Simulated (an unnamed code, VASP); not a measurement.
# PtSe2 (Sudovikovite) in two plane-wave programs

One calculation is typed for both programs; each brings its own data sets. How far apart do they land? Of the first pair: The structure shown is the start of the unnamed-code relaxation below; VASP solves that cell, so the two are compared at the walk's first step.

Method: plane waves, with VASP 6.6.1 beside it; PBE with D3(BJ), in the unnamed code.

## (1) Starting point

It takes space group P-3m1 (No. 164, trigonal). The conventional cell has a = 3.778 Å, b = 3.778 Å, c = 4.722 Å, α = 90.00°, β = 90.00°, γ = 120.00°. Se has 3 Pt at 2.52 Å nearest. Pt has 6 Se at 2.52 Å nearest. Farther neighbours and most contacts between anions are not listed.

## (2) the unnamed code: relaxation, PBE with D3(BJ)

The unnamed code runs on its PAW soft_1 files.

The two programs are compared at the cell with which this relaxation starts, whose forces are those of its first step.

The input, input.yaml:

```yaml
crystal:
  lattice:
    - [3.7782788979, 0.0, 0.0]
    - [-1.889139449, 3.2720855081, 0.0]
    - [0.0, 0.0, 4.7219835388]
  atoms:
    - { symbol: Se, position: [0.3333333334, 0.6666666666, 0.2669948434] }
    - { symbol: Se, position: [0.6666666666, 0.3333333334, 0.7330051566] }
    - { symbol: Pt, position: [0.0, 0.0, 0.0] }
kpoints:
  mp_grid: { grid: [15, 15, 10] }
hamiltonian:
  xc: pbe
  dispersion: d3bj
  pseudopotentials: { kind: paw, paw: { folder: soft_1 } }
scf:
  occupations: { method: methfessel_paxton, width: 0.2 }
output:
  forces: true
  stress: true
  eigenvalues: true
relax:
  adjacent_minimum: "off"
  f_tol: 0.001
  max_steps: 60
  cell: { stress_tol: 0.01, fix: [c, angles] }
```

On the command line:

```
> dft run input.yaml --threads 4 --pin off --max-ram 10240MiB --backend cpu --events-out ev --progress --plain --runs-dir out
```

Numbers of over 12 decimals in the logs are rounded to 6 here.

What it wrote:

```text
Warning: crystal.symmetry: narrowed to the stabiliser of the fixed cell quantities (relax.cell.fix) — unitary ops 12 → 4. The narrowing is safe, since a smaller group never makes results wrong: the run goes on under it, on as many k-points as the starting group would need, or more. Excluded: 8 operations that would move a fixed cell quantity at a test strain (relax.cell.fix fixes c, alpha, beta, gamma). The cell can leave their symmetry as it relaxes.
Engine: dft, x86_64-unknown-linux-gnu
Pseudopotentials: kind: paw
Pseudopotential: Se, paw, valence charge 16, recommended cutoff 420 eV (normal), soft_1/Se.paw
Pseudopotential: Pt, paw, valence charge 18, recommended cutoff 420 eV (normal), soft_1/Pt.paw
Functional definition: PBE
  parameter kappa = 0.804
  parameter beta = 0.066725
  exchange = pbe_x(kappa = kappa, mu = beta*pi^2/3)
  correlation = pbe_c(beta = beta)
Crystal: 3 atoms, lattice volume = 58.377 Å³
Basis set: ecut = 420 eV, 1119 PW (Γ), exchange–correlation on 54×54×64 points (8 copies of the dense FFT grid, shifted against one another)
Bands: 30, of which v1, the nominal top of the filled ones, is band 25 counted from 1 (24 counted from 0)
Symmetry: 4 space group operations
k-points: 608 of 2250
Non-local potential: Se, projectors of the file, l = 0: 2, l = 1: 2, l = 2: 3, l = 3: 1
Non-local potential: Pt, projectors of the file, l = 0: 3, l = 1: 2, l = 2: 2, l = 3: 1
PAW form: soft (Blöchl's): semilocal exchange-correlation on the pseudo side does not see the compensation charge
PAW one-centre angular grid: Se, 590 points (default); XC on 64 Gauss nodes
PAW one-centre angular grid: Pt, 590 points (default); XC on 64 Gauss nodes
Initial density: superposition of atomic densities (chi_scale 0.1, normalization cell, long waves kept (reshape's long-wave potential 0.01 eV rms))
Initial wavefunctions: pseudopotential atomic-orbital guess
Functional: x = pbe(κ = 0.804, μ = 0.219515), c = pbe(β = 0.066725)
SCF iter   1: F=—  HF=-23465.578141 eV  |F-HF|=—  |Δ(HF+E_count)|=         —  Δρ=4.86e-2  dr2=6.69e-1  ethr=3.10e-3  ⟨swp⟩=4.9  Hψ=65965  notcnv=0
preconditioner: auto → Kerker (q_TF=auto, 2.659 Å⁻¹)  [metal: Δε(μ)=0.018 eV  Ē_g=10.123 eV  σ=0.200 eV  W_gap=0.08  n_scr=20 (ndim 8)  ℏωp=22.8 eV  f_vac=0.006  D(μ)=0.63/eV (n_scr^D=2)]
SCF iter   2: F=—  HF=-23465.479313 eV  |F-HF|=—  |Δ(HF+E_count)|=   9.88e-2  S|Δr|=    0.00e0  Δρ=2.50e-2  dr2=2.08e-1  ethr=1.34e-3  ⟨swp⟩=2.0  Hψ=25689  notcnv=0  defer=200
SCF iter   3: F=—  HF=-23465.445542 eV  |F-HF|=—  |Δ(HF+E_count)|=   3.38e-2  S|Δr|=    0.00e0  Δρ=8.31e-3  dr2=3.27e-2  ethr=4.15e-4  ⟨swp⟩=2.0  Hψ=20332  notcnv=0  defer=200
SCF iter   4: F=—  HF=-23465.440861 eV  |F-HF|=—  |Δ(HF+E_count)|=   4.68e-3  S|Δr|=    0.00e0  Δρ=1.48e-3  dr2=2.96e-3  ethr=6.54e-5  ⟨swp⟩=3.0  Hψ=35394  notcnv=0  defer=200
SCF iter   5: F=—  HF=-23465.440763 eV  |F-HF|=—  |Δ(HF+E_count)|=   9.79e-5  S|Δr|=    0.00e0  Δρ=7.80e-4  dr2=7.17e-4  ethr=5.92e-6  ⟨swp⟩=2.0  Hψ=30800  notcnv=0  defer=200
SCF iter   6: F=—  HF=-23465.440614 eV  |F-HF|=—  |Δ(HF+E_count)|=   1.49e-4  S|Δr|=    0.00e0  Δρ=2.85e-4  dr2=8.37e-5  ethr=1.43e-6  ⟨swp⟩=2.0  Hψ=30828  notcnv=0  defer=200
SCF iter   7: F=—  HF=-23465.440635 eV  |F-HF|=—  |Δ(HF+E_count)|=   2.15e-5  S|Δr|=    0.00e0  Δρ=6.60e-5  dr2=3.39e-6  ethr=1.67e-7  ⟨swp⟩=2.0  Hψ=24894  notcnv=0  defer=200
SCF iter   8: F=—  HF=-23465.440636 eV  |F-HF|=—  |Δ(HF+E_count)|=   1.17e-6  S|Δr|=    0.00e0  Δρ=2.88e-5  dr2=7.36e-7  ethr=6.78e-9  ⟨swp⟩=2.0  Hψ=31118  notcnv=0  defer=200
SCF iter   9: F=-23465.440637 eV  HF=-23465.440637 eV  |F-HF|=1.30e-8  |Δ(HF+E_count)|=   2.63e-7  S|Δr|=    0.00e0  Δρ=1.08e-5  dr2=8.53e-8  ethr=2.00e-10  ⟨swp⟩=4.8  Hψ=81696  notcnv=0
SCF 1 converged in 9 iterations: F = -23465.440637 eV  dr2 = 8.53e-8
  greatest PAW one-centre occupation: 1.000 electrons in one spin orbital (limit 2), on the Pt atom at site 2 (counted from 0), in its partial waves of l = 0
relax step   1: F+E_penalty+E_count = -23465.44063677 eV  Δ(F+E_penalty+E_count) = +0.000e0 eV  max|allowed force component| = 1.097e-1 eV/Å  Δτ_max = 0.0000 Å  P = +1.208 GPa  Ω = 58.377 Å³  fix = [c, alpha, beta, gamma]  reactions: c +1.737 GPa; alpha -0.000, beta +0.000, gamma -0.000 GPa/rad  (9 SCF iters, dr2 threshold 1.00e-7 eV, accepted)
[...]
relax step   3: F+E_penalty+E_count = -23465.44183027 eV  Δ(F+E_penalty+E_count) = -7.780e-4 eV  max|allowed force component| = 2.475e-3 eV/Å  Δτ_max = 0.0079 Å  P = +0.301 GPa  Ω = 58.623 Å³  energy of the carried Pulay correction = -6.886e-5 eV  fix = [c, alpha, beta, gamma]  reactions: c +1.034 GPa; alpha +0.000, beta -0.000, gamma +0.000 GPa/rad  (5 SCF iters, dr2 threshold 3.00e-7 eV, accepted)
[...]
relax step   4: F+E_penalty+E_count = -23465.44184945 eV  Δ(F+E_penalty+E_count) = -1.919e-5 eV  max|allowed force component| = 4.045e-5 eV/Å  Δτ_max = 0.0007 Å  P = +0.359 GPa  Ω = 58.584 Å³  energy of the carried Pulay correction = -5.798e-5 eV  fix = [c, alpha, beta, gamma]  reactions: c +1.055 GPa; alpha -0.000, beta +0.000, gamma -0.000 GPa/rad  (4 SCF iters, dr2 threshold 1.07e-8 eV, accepted)
[...]
relax step   5: F+E_penalty+E_count = -23465.44184819 eV  Δ(F+E_penalty+E_count) = +1.264e-6 eV  max|allowed force component| = 2.946e-6 eV/Å  Δτ_max = 0.0001 Å  P = +0.350 GPa  Ω = 58.590 Å³  energy of the carried Pulay correction = -5.943e-5 eV  fix = [c, alpha, beta, gamma]  reactions: c +1.051 GPa; alpha +0.000, beta -0.000, gamma +0.000 GPa/rad  (4 SCF iters, dr2 threshold 3.30e-10 eV, accepted)
[...]
relax step   6: F+E_penalty+E_count = -23465.44191188 eV  Δ(F+E_penalty+E_count) = -6.369e-5 eV  max|allowed force component| = 3.684e-5 eV/Å  Δτ_max = 0.0000 Å  P = +0.349 GPa  Ω = 58.590 Å³  fix = [c, alpha, beta, gamma]  reactions: c +1.046 GPa; alpha +0.000, beta -0.000, gamma +0.000 GPa/rad  stress off target by 8.80e-4 GPa on what of the cell is left free  SCF on the basis re-selected at this cell (its energy is not comparable with the rows above)  (6 SCF iters)
basis re-selected at this cell: Δ(F+E_penalty+E_count) = -6.369e-5 eV, ΔP = -0.001 GPa vs the last step (what re-selecting the basis moved, of the pressure what is left beyond the Pulay correction that the steps carried, after the strain that the cell walked since its last selection, with what the two solves' SCF thresholds leave and, on support functions, any second-order correction that the steps lacked; it is no m [...]
SCF converged after 6 iterations
Stability not checked: this state was not tested for a lower state beside it, because cold or Methfessel-Paxton smearing, or corrected tetrahedra, fill the levels in a way that the test cannot read (fill_not_monotonic; see scf.lower_state_search)
Free energy (F): -23465.441912 eV
Harris-Foulkes:  -23465.441912 eV  (|F-HF|=2.18e-11)
Internal energy: -23465.442947 eV  (E = F + TS)
E sigma→0 (E₀):  -23465.442171 eV
Entropy (-TS):   0.001035 eV (0.345 meV/atom)
Fermi energy:    13.552576 eV
--- Per-component energies (eV) ---
  E_band       = -941.952688
  E_kinetic    = 818.235902
  E_local      = -6794.026534  (includes V_loc(G=0)·N_el)
  E_nonlocal   = -503.893562
  E_hartree    = 3343.166469
  E_xc         = -403.233059
  E_vxc        = -453.205577  (∫ρ·V_xc dr)
  E_paw        = -13744.702560  (= ΣΔE_a)
  E_vpaw       = -695.396222  (= ΣTr[D̂ρ^β])
  E_aug_tail   = 0.000360  (compensation charges beyond the density's cutoff)
  E_ewald      = -6179.497704
  E_disp       = -1.492260  (pairwise vdW)
  E_smearing   = 0.001035  (= −TS)
  E_closure    = -0.000000  (closes the sum)
  Σ components = -23465.441912   (vs F -23465.441912, Δ=0.00e0)
--- Forces (eV/Å), atoms counted from 1 ---
  atom   1  Se     0.00000000    -0.00000000    -0.00003684
  atom   2  Se    -0.00000000     0.00000000     0.00003684
  atom   3  Pt     0.00000000     0.00000000     0.00000000
  max |Σ_I F_I| component: 0.00e0 eV/Å
--- Stress (GPa, compression-positive) ---
        0.000880      -0.000000       0.000000
       -0.000000       0.000880      -0.000000
        0.000000      -0.000000       1.046001
  P = ⅓ Tr σ = 0.3493 GPa (3.493 kbar)
--- Band table (eV; the first three rows and the last of 608) ---
  k-point 0: bands = [... 21 lower, 11.1364, 12.5361, 12.5361, 14.4238, 14.5378, 14.5378, 16.8248, 17.6809, ... 1 higher]
  k-point 1: bands = [... 21 lower, 11.1315, 12.4365, 12.4365, 14.1019, 14.6801, 14.6801, 16.9257, 18.0037, ... 1 higher]
  k-point 2: bands = [... 21 lower, 11.1097, 12.2111, 12.2111, 13.3852, 15.0279, 15.0279, 17.2610, 18.6764, ... 1 higher]
  k-point 607: bands = [... 21 lower, 9.8472, 10.3472, 10.4618, 10.6904, 14.4616, 15.9745, 18.5000, 19.3594, ... 1 higher]
--- Relaxed structure (5 steps of the walk, 5 accepted, 1 SCFs on fresh bases) ---
  F+E_penalty+E_count = -23465.44191188 eV   max|allowed force component| = 3.684e-5 eV/Å   (the final SCF, on the basis selected at the relaxed cell)
  cell:  # Å, volume = 58.5897 Å³
    - [3.785148, 2.8920108777696396e-11, 0]
    - [-1.892574, 3.278035, 0]
    - [0, 0, 4.7219835388]
  atoms:
    - { symbol: Se, position: [0.333333, 0.666667, 0.268253] }
    - { symbol: Se, position: [0.666667, 0.333333, 0.731747] }
    - { symbol: Pt, position: [0, 0, 0] }
```

Run time: 2.8 min. Hardware: 4 threads of Intel Xeon at 2.50GHz (Skylake/Cascade Lake), shared host; peak memory 1.1 GiB.

## (3) VASP: single point, PBE with D3(BJ), start cell, pair 1

The same cell, functional, mesh and smearing now go to VASP, with its own data sets.

Lines of VASP's logs that name or quote its potential files are left out.

The input, INCAR:

```
SYSTEM = PtSe2
PREC = Accurate
ENCUT = 400
EDIFF = 1E-06
NELM = 120
ISMEAR = 1
SIGMA = 0.2
LREAL = .FALSE.
ALGO = Normal
GGA = PE
IVDW = 12
NBANDS = 17
LASPH = .TRUE.
LORBIT = 11
LWAVE = .FALSE.
LCHARG = .FALSE.
ISIF = 2
GGA_COMPAT = .FALSE.
KPAR = 2
```

The input, POSCAR:

```
PtSe2
1.0
    3.7782790000      0.0000000000      0.0000000000
   -1.8891390000      3.2720860000      0.0000000000
    0.0000000000      0.0000000000      4.7219840000
Se Pt
2 1
Direct
    0.3333331432      0.6666664629      0.2669947632
    0.6666664393      0.3333332315      0.7330050250
    0.0000000000      0.0000000000      0.0000000000
```

The input, KPOINTS:

```
Automatic mesh
0
Gamma
15 15 10
0 0 0
```

The projector-augmented-wave data sets are Se and Pt (PBE family, release 64).

On the command line:

```
> mpirun -np 2 vasp_std
```

What it wrote:

```text
[banner, memory and clock lines left out]
running    2 mpi-ranks, on    1 nodes
 distrk:  each k-point on    1 cores,    2 groups
 distr:  one band on    1 cores,    1 groups

 POSCAR found type information on POSCAR SePt
 POSCAR found :  2 types and       3 ions
 LDA part: xc-table for (Slater+PW92), standard interpolation
 POSCAR, INCAR and KPOINTS ok, starting setup
 FFT: planning ... GRIDC
 FFT: planning ... GRID_SOFT
 FFT: planning ... GRID
 WAVECAR not read
 entering main loop
       N       E                     dE             d eps       ncg     rms          rms(c)
DAV:   1     0.899765223983E+02    0.89977E+02   -0.87914E+03  8508   0.917E+02
DAV:   2    -0.112989918496E+02   -0.10128E+03   -0.98531E+02 10176   0.196E+02
DAV:   3    -0.148600382003E+02   -0.35610E+01   -0.35399E+01  9632   0.376E+01
DAV:   4    -0.148831108424E+02   -0.23073E-01   -0.23065E-01 10524   0.333E+00
DAV:   5    -0.148833418022E+02   -0.23096E-03   -0.23095E-03 10098   0.313E-01    0.123E+01
DAV:   6    -0.143851000826E+02    0.49824E+00   -0.45175E+00  8233   0.191E+01    0.787E+00
DAV:   7    -0.141791495154E+02    0.20595E+00   -0.84675E-01  8206   0.906E+00    0.388E+00
DAV:   8    -0.141655911189E+02    0.13558E-01   -0.54071E-02  8918   0.161E+00    0.823E-01
DAV:   9    -0.141630927444E+02    0.24984E-02   -0.78014E-03  9448   0.858E-01    0.186E-01
DAV:  10    -0.141632242606E+02   -0.13152E-03   -0.11705E-03  9440   0.214E-01    0.388E-02
DAV:  11    -0.141632282168E+02   -0.39562E-05   -0.40955E-05 10670   0.534E-02    0.255E-02
DAV:  12    -0.141632282344E+02   -0.17556E-07   -0.65669E-06  8766   0.193E-02
   1 F= -.15660368E+02 E0= -.15660667E+02  d E =0.897703E-03
```

Parts of OUTCAR (step 3):

```text
ion  position               nearest neighbor table
   1  0.333  0.667  0.267-   3 2.52   3 2.52   3 2.52
   2  0.667  0.333  0.733-   3 2.52   3 2.52   3 2.52
   3  0.000  0.000  0.000-   1 2.52   1 2.52   2 2.52   1 2.52   2 2.52   2 2.52

  LATTYP: Found a hexagonal cell.
 ALAT       =     3.7782790000
 C/A-ratio  =     1.2497711260

 Subroutine GETGRP returns: Found 12 space group operations
 (whereof 12 operations were pure point group operations)

The static configuration has the point symmetry D_3d.

 Found    238 irreducible k-points:

   k-points           NKPTS =    238   k-points in BZ     NKDIM =    238   number of bands    NBANDS=     17

   dimension x,y,z NGX =    28 NGY =   28 NGZ =   32
   dimension x,y,z NGXF=    56 NGYF=   56 NGZF=   64

   ENCUT  =  400.0 eV  29.40 Ry    5.42 a.u.   6.16  6.16  7.70*2*pi/ulx,y,z

   NELECT =      22.0000    total number of electrons

 k-points in reciprocal lattice and weights: Automatic mesh
   0.00000000  0.00000000  0.00000000       0.000
   0.06666667  0.00000000  0.00000000       0.003
   0.13333333  0.00000000  0.00000000       0.003
   0.20000000 -0.00000000  0.00000000       0.003
   0.26666667  0.00000000  0.00000000       0.003
   0.33333333  0.00000000  0.00000000       0.003
   0.40000000  0.00000000  0.00000000       0.003
   0.46666667 -0.00000000  0.00000000       0.003
   0.06666667  0.06666667  0.00000000       0.003
[...]
0.33333333  0.26666667  0.50000000       0.005
   0.33333333  0.33333333  0.50000000       0.001

 average (electrostatic) potential at core
       1 -52.3847       2 -52.3847       3 -68.1109

 E-fermi :   6.9237

 k-point     1 :       0.0000    0.0000    0.0000
  band No.  band energies     occupation
    ...
      6       3.1089      2.00000
      7       3.1089      2.00000
      8       4.4909      2.00000
      9       5.8901      2.00000
     10       5.8902      2.00000
     11       7.7961     -0.00000
     12       7.9380     -0.00000
     13       7.9380     -0.00000
     14      10.1657     -0.00000
     15      11.0901      0.00000
    ...

 k-point     2 :       0.0667    0.0000    0.0000
  band No.  band energies     occupation
    ...
      6       3.0465      2.00000
      7       3.0731      2.00000
      8       4.3793      2.00000
      9       5.6609      2.00000
     10       5.8003      2.00000
     11       7.2368     -0.04930
     12       8.0184     -0.00000
     13       8.3650     -0.00000
     14      10.4901     -0.00000
     15      11.3825      0.00000
    ...

 k-point     3 :       0.1333    0.0000    0.0000
  band No.  band energies     occupation
    ...
      7       2.9801      2.00000
      8       4.0412      2.00000
      9       5.2625      2.00000
     10       5.5547      2.00000
     11       6.6209      2.05405
     12       8.2359     -0.00000
     13       8.6146     -0.00000
     14      11.2064      0.00000
     15      12.0714      0.00000
     16      13.6700      0.00000
    ...

 Edisp (eV)   -1.49714

  Total       0.33159     0.33159     0.61761     0.00000     0.00000    -0.00000
  in kB       9.10046     9.10046    16.95052     0.00000     0.00000    -0.00000
  external pressure =       11.72 kB  Pullay stress =        0.00 kB

  energy-cutoff  :      400.00
  volume of cell :       58.38
      direct lattice vectors                 reciprocal lattice vectors
     3.778279000  0.000000000  0.000000000     0.264670767  0.152807679  0.000000000
    -1.889139000  3.272086000  0.000000000     0.000000000  0.305615439  0.000000000
     0.000000000  0.000000000  4.721984000     0.000000000  0.000000000  0.211775389

 POSITION                                       TOTAL-FORCE (eV/Angst)
 -----------------------------------------------------------------------------------
     -0.00000      2.18139      1.26074         0.000000     -0.000000      0.116070
      1.88914      1.09070      3.46124        -0.000000      0.000000     -0.116070
      0.00000      0.00000      0.00000        -0.000000      0.000000     -0.000000
 -----------------------------------------------------------------------------------
    total drift:                                0.000309      0.000308      0.000325

  FREE ENERGIE OF THE ION-ELECTRON SYSTEM (eV)
  ---------------------------------------------------
  free  energy   TOTEN  =       -15.6603677629 eV

  energy  without entropy=      -15.6612654662  energy(sigma->0) =      -15.66066700

 total charge
# of ion       s       p       d       tot
------------------------------------------
    1        1.489   2.219   0.074   3.782
    2        1.489   2.219   0.074   3.782
    3        0.678   0.681   8.036   9.394
--------------------------------------------------
tot          3.656   5.119   8.184  16.958

[... 3 further parts left out ...]
```

The run ends at a pressure of 1.17 GPa, with forces up to 0.12 eV/Å.

## (4) Side by side

Known differences besides the potentials themselves: the data sets hold 50 valence electrons in the unnamed code (on its PAW soft_1 files) and 22 in VASP; the cutoff is 420 eV in the unnamed code and 400 eV in VASP. Total energies have different zeros and are not compared.

Forces (eV/Å; atoms numbered as in POSCAR):

```
atom       unnamed x, y, z          VASP x, y, z
 Se1   0.000, 0.000, 0.110   0.000, 0.000, 0.116
 Se2  0.000, 0.000, -0.110  0.000, 0.000, -0.116
 Pt3   0.000, 0.000, 0.000   0.000, 0.000, 0.000
```

The forces differ by 3.0 meV/Å r.m.s., which is 5.5 % of the r.m.s. force of 0.055 eV/Å (both taken over all components).

## (5) the unnamed code: relaxation, PBE with D3(BJ)

This run makes the geometry at which the two programs are then compared. The cell compared in this pair holds 58.59 Å³, against 58.38 Å³ for the pair before.

The structure compared here is the end of the unnamed-code relaxation.

This is the run of step 2 again, met here at its other cell.

(Continued in part 2 of 2.)

[Lines on the potential files, build, host, timing and source positions are cut from VASP's logs without a mark.]

[Logs are printed without paths, hosts, clocks, repeated set-up lines and the standing remarks that a program may print on its own settings, such as how far it seeks lower states.]

[Hosts, paths, dates, database ids (printed as entryN), source tags and the programs' standing remarks are cut or masked in the printed files.]

[VASP runs that did not converge can be left out without a line of their own.]
